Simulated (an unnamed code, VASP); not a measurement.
# HCl: VASP beside the unnamed code

Wanted: the spread between two codes on one cell, functional and k mesh. The cell is taken from a series of runs on this material, whose earlier steps may have relaxed, scaled, displaced or heated it; both programs get it as it stands.

Main program and level: unnamed code; plane waves, with VASP 6.6.1 beside it; PBEsol.

## (1) Set-up

It takes space group Cmcm (No. 63, orthorhombic). Conventional cell: a = 7.535 Å, b = 3.067 Å, c = 7.536 Å, α = 90.00°, β = 90.00°, γ = 90.00°. Nearest to H lie 2 Cl at 1.45 to 1.62 Å. Cl has 2 H at 1.45 to 1.62 Å nearest. Farther neighbours and most contacts between anions are not listed.

## (2) the unnamed code: single point, PBEsol, pair 1

The unnamed code runs on its default PAW (the set named soft_2) files.

A single point takes one fixed geometry, so differences don't come from the geometry; what else differs is listed under the comparison.

Input file input.yaml:

```yaml
crystal:
  lattice:
    - [3.067055031, 0.0, 0.0]
    - [1.5335275155, -3.7676009632, 0.0]
    - [0.0, 0.0, -7.5355314257]
  atoms:
    - { symbol: H, position: [0.0260836533, 0.0, 1.0] }
    - { symbol: H, position: [0.4739163467, 0.0, 0.5] }
    - { symbol: Cl, position: [0.4992575789, 0.0, 0.0] }
    - { symbol: Cl, position: [1.0007424211, 0.0, 0.5] }
kpoints:
  mp_grid: { grid: [8, 8, 4] }
hamiltonian:
  xc: pbesol
scf:
  occupations: { method: gaussian, width: 0.02 }
output:
  forces: true
  stress: true
  eigenvalues: true
```

Launch:

```console
$ dft run input.yaml --threads 4 --pin off --max-ram 7168MiB --backend cpu --events-out ev --progress --plain --runs-dir out
```

Numbers of over 12 decimals in the logs are rounded to 6 here.

Log:

```text
Engine: dft, aarch64-unknown-linux-gnu
Pseudopotentials: kind: paw
Pseudopotential: H, paw, valence charge 1, recommended cutoff 420 eV (normal), H.paw
Pseudopotential: Cl, paw, valence charge 7, recommended cutoff 420 eV (normal), Cl.paw
Functional definition: PBEsol
  exchange = pbesol_x
  correlation = pbesol_c
Crystal: 4 atoms, lattice volume = 87.076 Å³
Basis set: ecut = 420 eV, 1669 PW (Γ), exchange–correlation on 48×60×108 points (8 copies of the dense FFT grid, shifted against one another)
Bands: 12, of which v1, the nominal top of the filled ones, is band 8 counted from 1 (7 counted from 0)
Symmetry: 8 space group operations
Space group: Cmcm (ITA 63), of the structure as read, at distance tolerance 4.4e-5 Å
k-points: 63 of 256
Non-local potential: H, projectors of the file, l = 0: 2, l = 1: 1
Non-local potential: Cl, projectors of the file, l = 0: 2, l = 1: 2, l = 2: 2
PAW form: soft (Blöchl's): semilocal exchange-correlation on the pseudo side does not see the compensation charge
PAW frozen core: Cl, regenerated for the run's functional, and the local potential with it (the file was generated under x = pbe(κ = 0.804, μ = 0.219515), c = pbe(β = 0.066725))
PAW one-centre angular grid: H, 110 points (default); XC on 64 Gauss nodes
PAW one-centre angular grid: Cl, 110 points (default); XC on 64 Gauss nodes
Initial density: superposition of atomic densities (neutral atoms: chi_scale 0, normalization atom), corrected by the library's trained network
Initial wavefunctions: pseudopotential atomic-orbital guess
Functional: x = pbesol(κ = 0.804, μ = 0.123457), c = pbesol(β = 0.046)
SCF iter   1: F=—  HF=-2153.891017 eV  |F-HF|=—  |Δ(HF+E_count)|=         —  Δρ=5.94e-3  dr2=1.52e-2  ethr=1.77e-3  ⟨swp⟩=6.5  Hψ=5231  notcnv=0
preconditioner: auto → none  [insulator: Δε(μ)=3.185 eV  Ē_g=13.078 eV  σ=0.020 eV  W_gap=1.00  n_scr=10 (ndim 8)  ℏωp=15.9 eV  f_vac=0.181  D(μ)=0.00/eV (n_scr^D=0)  ε∞_Penn≈2.5]
SCF iter   2: F=—  HF=-2153.888906 eV  |F-HF|=—  |Δ(HF+E_count)|=   2.11e-3  Δρ=2.29e-3  dr2=2.15e-3  ethr=9.51e-5  ⟨swp⟩=2.0  Hψ=1547  notcnv=0
SCF iter   3: F=—  HF=-2153.888998 eV  |F-HF|=—  |Δ(HF+E_count)|=   9.16e-5  Δρ=4.89e-4  dr2=1.35e-4  ethr=1.34e-5  ⟨swp⟩=2.7  Hψ=1383  notcnv=0
SCF iter   4: F=—  HF=-2153.888996 eV  |F-HF|=—  |Δ(HF+E_count)|=   1.96e-6  Δρ=6.82e-5  dr2=2.06e-6  ethr=8.45e-7  ⟨swp⟩=2.7  Hψ=1303  notcnv=0
SCF iter   5: F=—  HF=-2153.888998 eV  |F-HF|=—  |Δ(HF+E_count)|=   2.83e-6  Δρ=1.67e-5  dr2=1.55e-7  ethr=1.29e-8  ⟨swp⟩=2.5  Hψ=1218  notcnv=0
SCF iter   6: F=-2153.888999 eV  HF=-2153.888999 eV  |F-HF|=2.35e-9  |Δ(HF+E_count)|=   3.66e-7  Δρ=2.75e-6  dr2=6.75e-9  ethr=6.25e-10  ⟨swp⟩=6.6  Hψ=3757  notcnv=0
SCF 1 converged in 6 iterations: F = -2153.888999 eV  dr2 = 6.75e-9
  greatest PAW one-centre occupation: 0.898 electrons in one spin orbital (limit 2), on the Cl atom at site 3 (counted from 0), in its partial waves of l = 0
SCF converged after 6 iterations
Free energy (F): -2153.888999 eV
Harris-Foulkes:  -2153.888999 eV  (|F-HF|=2.35e-9)
Internal energy: -2153.888999 eV  (E = F + TS)
E sigma→0 (E₀):  -2153.888999 eV
Fermi energy:    -0.918092 eV
--- Per-component energies (eV) ---
  E_band       = -115.703481
  E_kinetic    = 345.342272
  E_local      = -730.951700  (includes V_loc(G=0)·N_el)
  E_nonlocal   = 60.770895
  E_hartree    = 233.842795
  E_xc         = -227.293876
  E_vxc        = -262.632320  (∫ρ·V_xc dr)
  E_paw        = -1284.679350  (= ΣΔE_a)
  E_vpaw       = 4.082512  (= ΣTr[D̂ρ^β])
  E_aug_tail   = -0.001568  (compensation charges beyond the density's cutoff)
  E_ewald      = -551.075332
  E_core_change = 0.156864  (= ΣΔE_core)
  E_smearing   = -0.000000  (= −TS)
  E_closure    = 0.000000  (closes the sum)
  Σ components = -2153.888999   (vs F -2153.888999, Δ=0.00e0)
--- Forces (eV/Å), atoms counted from 1 ---
  atom   1  H      0.92060630     0.00000000     0.00000000
  atom   2  H     -0.92060630    -0.00000000     0.00000000
  atom   3  Cl    -0.92173149     0.00000000     0.00000000
  atom   4  Cl     0.92173149    -0.00000000     0.00000000
  max |Σ_I F_I| component: 1.11e-16 eV/Å
--- Stress (GPa, compression-positive) ---
        1.491917       0.000000      -0.000000
        0.000000       0.003575       0.000000
       -0.000000       0.000000       0.003346
  P = ⅓ Tr σ = 0.4996 GPa (4.996 kbar)
--- Band table (eV; the first three rows and the last of 63) ---
  k-point 0: bands = [... 4 lower, -3.0369, -2.9216, -2.9214, -2.8098, 0.7671, 0.8693, 4.3163, 7.0770]
  k-point 1: bands = [... 4 lower, -3.0770, -3.0446, -2.9054, -2.8265, 0.7817, 0.8537, 4.6458, 6.4149]
  k-point 2: bands = [... 4 lower, -3.0628, -3.0628, -2.8663, -2.8663, 0.8174, 0.8174, 5.4500, 5.4500]
  k-point 62: bands = [... 4 lower, -2.6074, -2.6074, -2.5900, -2.5900, 6.5664, 6.5664, 7.0607, 7.0607]
```

Wall time 0.94 s (4 threads of Arm Neoverse V2, shared host); peak memory 0.36 GiB.

In the SCF lines HF is the Harris–Foulkes energy and dr2 the Hartree energy of the density residual, in eV; the loop may stop once dr2 is under the threshold and the program's other checks hold. Hψ counts applications of the Hamiltonian.

The run ends at a pressure of 0.50 GPa, with forces up to 0.92 eV/Å.

## (3) VASP: single point, PBEsol, pair 1

The same cell, functional, mesh and smearing now go to VASP, with its own data sets.

Lines of VASP's logs that name or quote its potential files are left out.

Input file INCAR:

```
SYSTEM = HCl
PREC = Accurate
ENCUT = 500
EDIFF = 1E-06
NELM = 120
ISMEAR = 0
SIGMA = 0.02
LREAL = .FALSE.
ALGO = Normal
GGA = PS
NBANDS = 14
LORBIT = 11
LWAVE = .FALSE.
LCHARG = .FALSE.
ISIF = 2
LASPH = .TRUE.
GGA_COMPAT = .FALSE.
EFERMI = MIDGAP
```

Input file POSCAR:

```
HCl
1.0
    3.0670550310      0.0000000000      0.0000000000
    1.5335275155     -3.7676009632      0.0000000000
    0.0000000000      0.0000000000     -7.5355314257
H Cl
2 2
Direct
    0.0260836533      0.0000000000      1.0000000000
    0.4739163467      0.0000000000      0.5000000000
    0.4992575789      0.0000000000      1.0000000000
    0.0007424211      0.0000000000      0.5000000000
```

Input file KPOINTS:

```
Automatic mesh
0
Gamma
8 8 4
0 0 0
```

The projector-augmented-wave data sets are H and Cl (PBE family, release 64).

Launch:

```console
$ mpirun -np 1 vasp_std
```

Log:

```text
[banner, memory and clock lines left out]
running    1 mpi-ranks, on    1 nodes
 distrk:  each k-point on    1 cores,    1 groups
 distr:  one band on    1 cores,    1 groups

 POSCAR found type information on POSCAR H Cl
 POSCAR found :  2 types and       4 ions
|                                                                             |
|               ----> ADVICE to this user running VASP <----                  |
|                                                                             |
|     You enforced a specific xc type in the INCAR file but a different       |
|     [... a line on the potential file left out ...]
|     I HOPE YOU KNOW WHAT YOU ARE DOING!                                     |
|                                                                             |

 LDA part: xc-table for (Slater+PW92), standard interpolation
 POSCAR, INCAR and KPOINTS ok, starting setup
 FFT: planning ... GRIDC
 FFT: planning ... GRID_SOFT
 FFT: planning ... GRID
 WAVECAR not read
 entering main loop
       N       E                     dE             d eps       ncg     rms          rms(c)
DAV:   1     0.857098246838E+02    0.85710E+02   -0.59639E+03  1764   0.876E+02
DAV:   2    -0.461256171809E+01   -0.90322E+02   -0.84287E+02  2684   0.169E+02
DAV:   3    -0.115997085077E+02   -0.69871E+01   -0.69540E+01  2238   0.528E+01
DAV:   4    -0.116878465216E+02   -0.88138E-01   -0.88097E-01  2172   0.729E+00
DAV:   5    -0.116897823069E+02   -0.19358E-02   -0.19357E-02  2322   0.108E+00    0.702E+00
DAV:   6    -0.115883655525E+02    0.10142E+00   -0.14348E-01  2052   0.231E+00    0.453E+00
DAV:   7    -0.115873502775E+02    0.10153E-02   -0.11468E-01  2142   0.212E+00    0.669E-01
DAV:   8    -0.115848858408E+02    0.24644E-02   -0.15476E-02  2154   0.828E-01    0.155E-01
DAV:   9    -0.115850068892E+02   -0.12105E-03   -0.44349E-04  2232   0.151E-01    0.825E-02
DAV:  10    -0.115851417391E+02   -0.13485E-03   -0.14744E-04  2112   0.755E-02    0.377E-02
DAV:  11    -0.115851694300E+02   -0.27691E-04   -0.21414E-05  2106   0.330E-02    0.660E-03
DAV:  12    -0.115851707103E+02   -0.12803E-05   -0.14881E-06  1788   0.942E-03    0.224E-03
DAV:  13    -0.115851711166E+02   -0.40627E-06   -0.51394E-07  1602   0.562E-03
   1 F= -.11585171E+02 E0= -.11585171E+02  d E =0.000000E+00
```

Hardware: 1 MPI rank of Intel Xeon Platinum 8488C (Sapphire Rapids), shared host.

Parts of OUTCAR (step 3):

```text
ion  position               nearest neighbor table
   1  0.026  0.000  0.000-   3 1.45   3 1.62
   2  0.474  0.000  0.500-   4 1.45   4 1.62
   3  0.499  0.000  0.000-   1 1.45   1 1.62
   4  0.001  0.000  0.500-   2 1.45   2 1.62

  LATTYP: Found a base centered orthorhombic cell.
 ALAT       =     3.0670550310
 B/A-ratio  =     2.4568199299
 C/A-ratio  =     2.4569273618

 Subroutine GETGRP returns: Found  8 space group operations
 (whereof  4 operations were pure point group operations)

The static configuration has the point symmetry C_2v.
 The point group associated with its full space group is D_2h.

 Found     63 irreducible k-points:

   k-points           NKPTS =     63   k-points in BZ     NKDIM =     63   number of bands    NBANDS=     14

   dimension x,y,z NGX =    24 NGY =   30 NGZ =   56
   dimension x,y,z NGXF=    48 NGYF=   60 NGZF=  112

   ENCUT  =  500.0 eV  36.75 Ry    6.06 a.u.   5.59  7.42 13.74*2*pi/ulx,y,z

   NELECT =      16.0000    total number of electrons

 k-points in reciprocal lattice and weights: Automatic mesh
   0.00000000  0.00000000  0.00000000       0.004
   0.12500000  0.00000000  0.00000000       0.016
   0.25000000  0.00000000  0.00000000       0.016
   0.37500000  0.00000000  0.00000000       0.016
   0.50000000  0.00000000  0.00000000       0.008
   0.00000000  0.12500000  0.00000000       0.008
   0.25000000  0.12500000  0.00000000       0.008
   0.37500000  0.12500000  0.00000000       0.016
   0.50000000  0.12500000  0.00000000       0.016
[...]
-0.12500000  0.37500000  0.50000000       0.016
   0.00000000  0.50000000  0.50000000       0.004

 average (electrostatic) potential at core
       1 -39.4650       2 -39.4650       3 -96.8419       4 -96.8419

 E-fermi :  -1.6377

 k-point     1 :       0.0000    0.0000    0.0000
  band No.  band energies     occupation
    ...
      4      -3.8154      2.00000
      5      -3.7621      2.00000
      6      -3.6702      2.00000
      7      -3.6701      2.00000
      8      -3.5582      2.00000
      9       0.0779      0.00000
     10       0.1810      0.00000
     11       3.5777      0.00000
     12       6.3709      0.00000
     13       7.2671      0.00000
    ...

 k-point     2 :       0.1250    0.0000    0.0000
  band No.  band energies     occupation
    ...
      4      -5.4430      2.00000
      5      -4.6788      2.00000
      6      -3.6401      2.00000
      7      -3.5871      2.00000
      8      -3.5290      2.00000
      9       2.1584      0.00000
     10       2.2389      0.00000
     11       3.9296      0.00000
     12       6.7126      0.00000
     13       7.1516      0.00000
    ...

 k-point     3 :       0.2500    0.0000    0.0000
  band No.  band energies     occupation
    ...
      4      -7.8182      2.00000
      5      -4.2820      2.00000
      6      -3.5488      2.00000
      7      -3.4488      2.00000
      8      -3.3914      2.00000
      9       4.6706      0.00000
     10       5.6840      0.00000
     11       5.9310      0.00000
     12       6.8800      0.00000
     13       7.3068      0.00000
    ...

  Total        0.6177116     -0.0500048     -0.0501574      0.0000000      0.0000000      0.0000000
  in kB       11.3656956     -0.9200725     -0.9228798      0.0000000      0.0000000      0.0000000
  external PRESSURE =       3.1742478 kB  Pullay stress =       0.0000000 kB

  energy-cutoff  :      500.00
  volume of cell :       87.08
      direct lattice vectors                 reciprocal lattice vectors
     3.067055031  0.000000000  0.000000000     0.326045666  0.132710445  0.000000000
     1.533527516 -3.767600963  0.000000000     0.000000000 -0.265420890  0.000000000
     0.000000000  0.000000000 -7.535531426     0.000000000  0.000000000 -0.132704642

 POSITION                                       TOTAL-FORCE (eV/Angst)
 -----------------------------------------------------------------------------------
      0.08000      0.00000      0.00000         0.955760      0.000000      0.000000
      1.45353      0.00000     -3.76777        -0.955760      0.000000      0.000000
      1.53125      0.00000      0.00000        -0.957339      0.000000      0.000000
      0.00228      0.00000     -3.76777         0.957339      0.000000      0.000000
 -----------------------------------------------------------------------------------
    total drift:                               -0.000000     -0.000000     -0.000000

  FREE ENERGIE OF THE ION-ELECTRON SYSTEM (eV)
  ---------------------------------------------------
  free  energy   TOTEN  =       -11.5851711166 eV

  energy  without entropy=      -11.5851711166  energy(sigma->0) =      -11.58517112

 total charge
# of ion       s       p       d       tot
------------------------------------------
    1        0.432   0.050   0.000   0.482
    2        0.432   0.050   0.000   0.482
    3        1.574   3.557   0.000   5.131
    4        1.574   3.557   0.000   5.131
--------------------------------------------------
tot          4.013   7.214   0.000  11.227

[... 3 further parts left out ...]
```

The run ends at a pressure of 0.32 GPa, with forces up to 0.96 eV/Å.

## (4) Comparison

Known differences besides the potentials themselves: the cutoff is 420 eV in the unnamed code and 500 eV in VASP; the unnamed code makes its cores anew for this functional, VASP keeps those of its PBE data sets. Total energies have different zeros and are not compared.

Compared:

```csv
quantity,unnamed code,VASP,difference
pressure (GPa),0.50,0.32,+0.18
gap on the k mesh (eV),3.133,3.191,-0.058
```

Forces (eV/Å; atoms numbered as in POSCAR):

```csv
atom,"unnamed code x, y, z","VASP x, y, z"
H1,"0.921, 0.000, 0.000","0.956, 0.000, 0.000"
H2,"-0.921, 0.000, 0.000","-0.956, 0.000, 0.000"
Cl3,"-0.922, 0.000, 0.000","-0.957, 0.000, 0.000"
Cl4,"0.922, 0.000, 0.000","0.957, 0.000, 0.000"
```

The forces differ by 20 meV/Å r.m.s., which is 3.7 % of the r.m.s. force of 0.552 eV/Å (both taken over all components). A gap on the mesh is an upper bound, since the band edges may lie between its points.

## (5) VASP: single point, PBEsol, pair 2

A single point takes one fixed geometry, so differences don't come from the geometry; what else differs is listed under the comparison.

INCAR is that of step 3.

Input file POSCAR:

```
HCl
1.0
    3.0670550310      0.0000000000      0.0000000000
    1.5335275155     -3.7676009632      0.0000000000
    0.0000000000      0.0000000000     -7.5355314257
H Cl
2 2
Direct
    0.0456463932      0.0000000000      1.0000000000
    0.4543536068      0.0000000000      0.5000000000
    0.4987007631      0.0000000000      1.0000000000
    0.0012992369      0.0000000000      0.5000000000
```

KPOINTS is that of step 3.

Launch:

```console
$ mpirun -np 1 vasp_std
```

Log:

```text
[banner, memory and clock lines left out]
running    1 mpi-ranks, on    1 nodes
[...]
[... a notice as in an earlier step ...]

 LDA part: xc-table for (Slater+PW92), standard interpolation
 POSCAR, INCAR and KPOINTS ok, starting setup
[...]
entering main loop
       N       E                     dE             d eps       ncg     rms          rms(c)
DAV:   1     0.861601025855E+02    0.86160E+02   -0.59920E+03  1764   0.878E+02
DAV:   2    -0.474227258094E+01   -0.90902E+02   -0.84944E+02  2716   0.170E+02
DAV:   3    -0.117468741659E+02   -0.70046E+01   -0.69725E+01  2220   0.529E+01
DAV:   4    -0.118352979253E+02   -0.88424E-01   -0.88384E-01  2166   0.731E+00
[...]
DAV:  11    -0.117148753009E+02   -0.36781E-04   -0.31533E-05  2046   0.414E-02    0.873E-03
DAV:  12    -0.117148764785E+02   -0.11776E-05   -0.18780E-06  2060   0.104E-02    0.393E-03
DAV:  13    -0.117148768697E+02   -0.39117E-06   -0.33810E-07  1590   0.453E-03
   1 F= -.11714877E+02 E0= -.11714877E+02  d E =0.000000E+00
```

Parts of OUTCAR (step 5):

```text
  Total        2.2813859     -0.0508485     -0.0508951      0.0000000      0.0000000      0.0000000
  in kB       41.9767668     -0.9355953     -0.9364533      0.0000000      0.0000000      0.0000000
  external PRESSURE =      13.3682394 kB  Pullay stress =       0.0000000 kB

 POSITION                                       TOTAL-FORCE (eV/Angst)
 -----------------------------------------------------------------------------------
      0.14000      0.00000      0.00000         1.036455      0.000000      0.000000
      1.39353      0.00000     -3.76777        -1.036455      0.000000      0.000000
      1.52954      0.00000      0.00000        -1.038651      0.000000      0.000000
      0.00398      0.00000     -3.76777         1.038651      0.000000      0.000000
 -----------------------------------------------------------------------------------
    total drift:                                0.000000     -0.000000     -0.000000

  FREE ENERGIE OF THE ION-ELECTRON SYSTEM (eV)
  ---------------------------------------------------
  free  energy   TOTEN  =       -11.7148768697 eV

  energy  without entropy=      -11.7148768697  energy(sigma->0) =      -11.71487687

[... 2 parts as in an earlier step ...]

[... 1 further part left out ...]
[key lines of the parts left out:]
E-fermi :  -1.4220
```

The run ends at a pressure of 1.34 GPa, with forces up to 1.0 eV/Å.

## (6) the unnamed code: single point, PBEsol, pair 2

The same cell, functional, mesh and smearing now go to the unnamed code, which takes its cutoff from its data sets.

The cell is taken from a series of runs on this material, whose earlier steps may have relaxed, scaled, displaced or heated it; both programs get it as it stands.

Input file input.yaml:

```yaml
crystal:
  lattice:
    - [3.067055031, 0.0, 0.0]
    - [1.5335275155, -3.7676009632, 0.0]
    - [0.0, 0.0, -7.5355314257]
  atoms:
    - { symbol: H, position: [0.0456463932, 0.0, 1.0] }
    - { symbol: H, position: [0.4543536068, 0.0, 0.5] }
    - { symbol: Cl, position: [0.4987007631, 0.0, 0.0] }
    - { symbol: Cl, position: [1.0012992369, 0.0, 0.5] }
kpoints:
  mp_grid: { grid: [8, 8, 4] }
hamiltonian:
  xc: pbesol
scf:
  occupations: { method: gaussian, width: 0.02 }
output:
  forces: true
  stress: true
  eigenvalues: true
  write_density: true
  write_potential: true
  elf: true
  volumetric_format: npy
```

Launch:

```console
$ dft run input.yaml --threads 4 --pin off --max-ram 7168MiB --backend cpu --events-out ev --progress --plain --runs-dir out
```

Log:

```text
[...]
Crystal: 4 atoms, lattice volume = 87.076 Å³
Basis set: ecut = 420 eV, 1669 PW (Γ), exchange–correlation on 48×60×108 points (8 copies of the dense FFT grid, shifted against one another)
Bands: 12, of which v1, the nominal top of the filled ones, is band 8 counted from 1 (7 counted from 0)
Symmetry: 8 space group operations
[...]
k-points: 63 of 256
[...]
--- Band table (eV; the first three rows and the last of 63) ---
  k-point 0: bands = [... 4 lower, -3.3527, -2.9323, -2.9322, -2.8208, 1.2148, 1.3151, 4.3072, 7.0682]
  k-point 1: bands = [... 4 lower, -3.3590, -3.1281, -2.9163, -2.8375, 1.2290, 1.2999, 4.6362, 6.4055]
  k-point 2: bands = [... 4 lower, -3.3712, -3.3712, -2.8772, -2.8772, 1.2642, 1.2642, 5.4401, 5.4401]
  k-point 62: bands = [... 4 lower, -2.6228, -2.6228, -2.6058, -2.6058, 6.5772, 6.5772, 7.0784, 7.0784]
[key lines of the parts left out:]
SCF converged after 6 iterations
Free energy (F): -2154.012859 eV
Fermi energy:    -0.705183 eV
P = ⅓ Tr σ = 1.5310 GPa (15.310 kbar)
```

Elapsed: 1.3 s, on 4 threads of Arm Neoverse V2, shared host; peak memory 0.38 GiB.

The run ends at a pressure of 1.53 GPa, with forces up to 0.98 eV/Å.

## (7) Comparison

Both answers:

```csv
quantity,unnamed code,VASP,difference
pressure (GPa),1.53,1.34,+0.19
gap on the k mesh (eV),3.589,3.653,-0.064
```

Forces (eV/Å; atoms numbered as in POSCAR):

```csv
atom,"unnamed code x, y, z","VASP x, y, z"
H1,"0.977, 0.000, 0.000","1.036, 0.000, 0.000"
H2,"-0.977, 0.000, 0.000","-1.036, 0.000, 0.000"
Cl3,"-0.979, 0.000, 0.000","-1.039, 0.000, 0.000"
Cl4,"0.979, 0.000, 0.000","1.039, 0.000, 0.000"
```

The forces differ by 34 meV/Å r.m.s., which is 5.7 % of the r.m.s. force of 0.599 eV/Å (both taken over all components). A gap on the mesh is an upper bound, since the band edges may lie between its points.

[end of part 1 of 2]

[Lines on the potential files, build, host, timing and source positions are cut from VASP's logs without a mark.]

[Logs are printed without paths, hosts, clocks, repeated set-up lines and the standing remarks that a program may print on its own settings, such as how far it seeks lower states.]

[Hosts, paths, dates, database ids (printed as entryN), source tags and the programs' standing remarks are cut or masked in the printed files.]

[VASP runs that did not converge can be left out without a line of their own.]
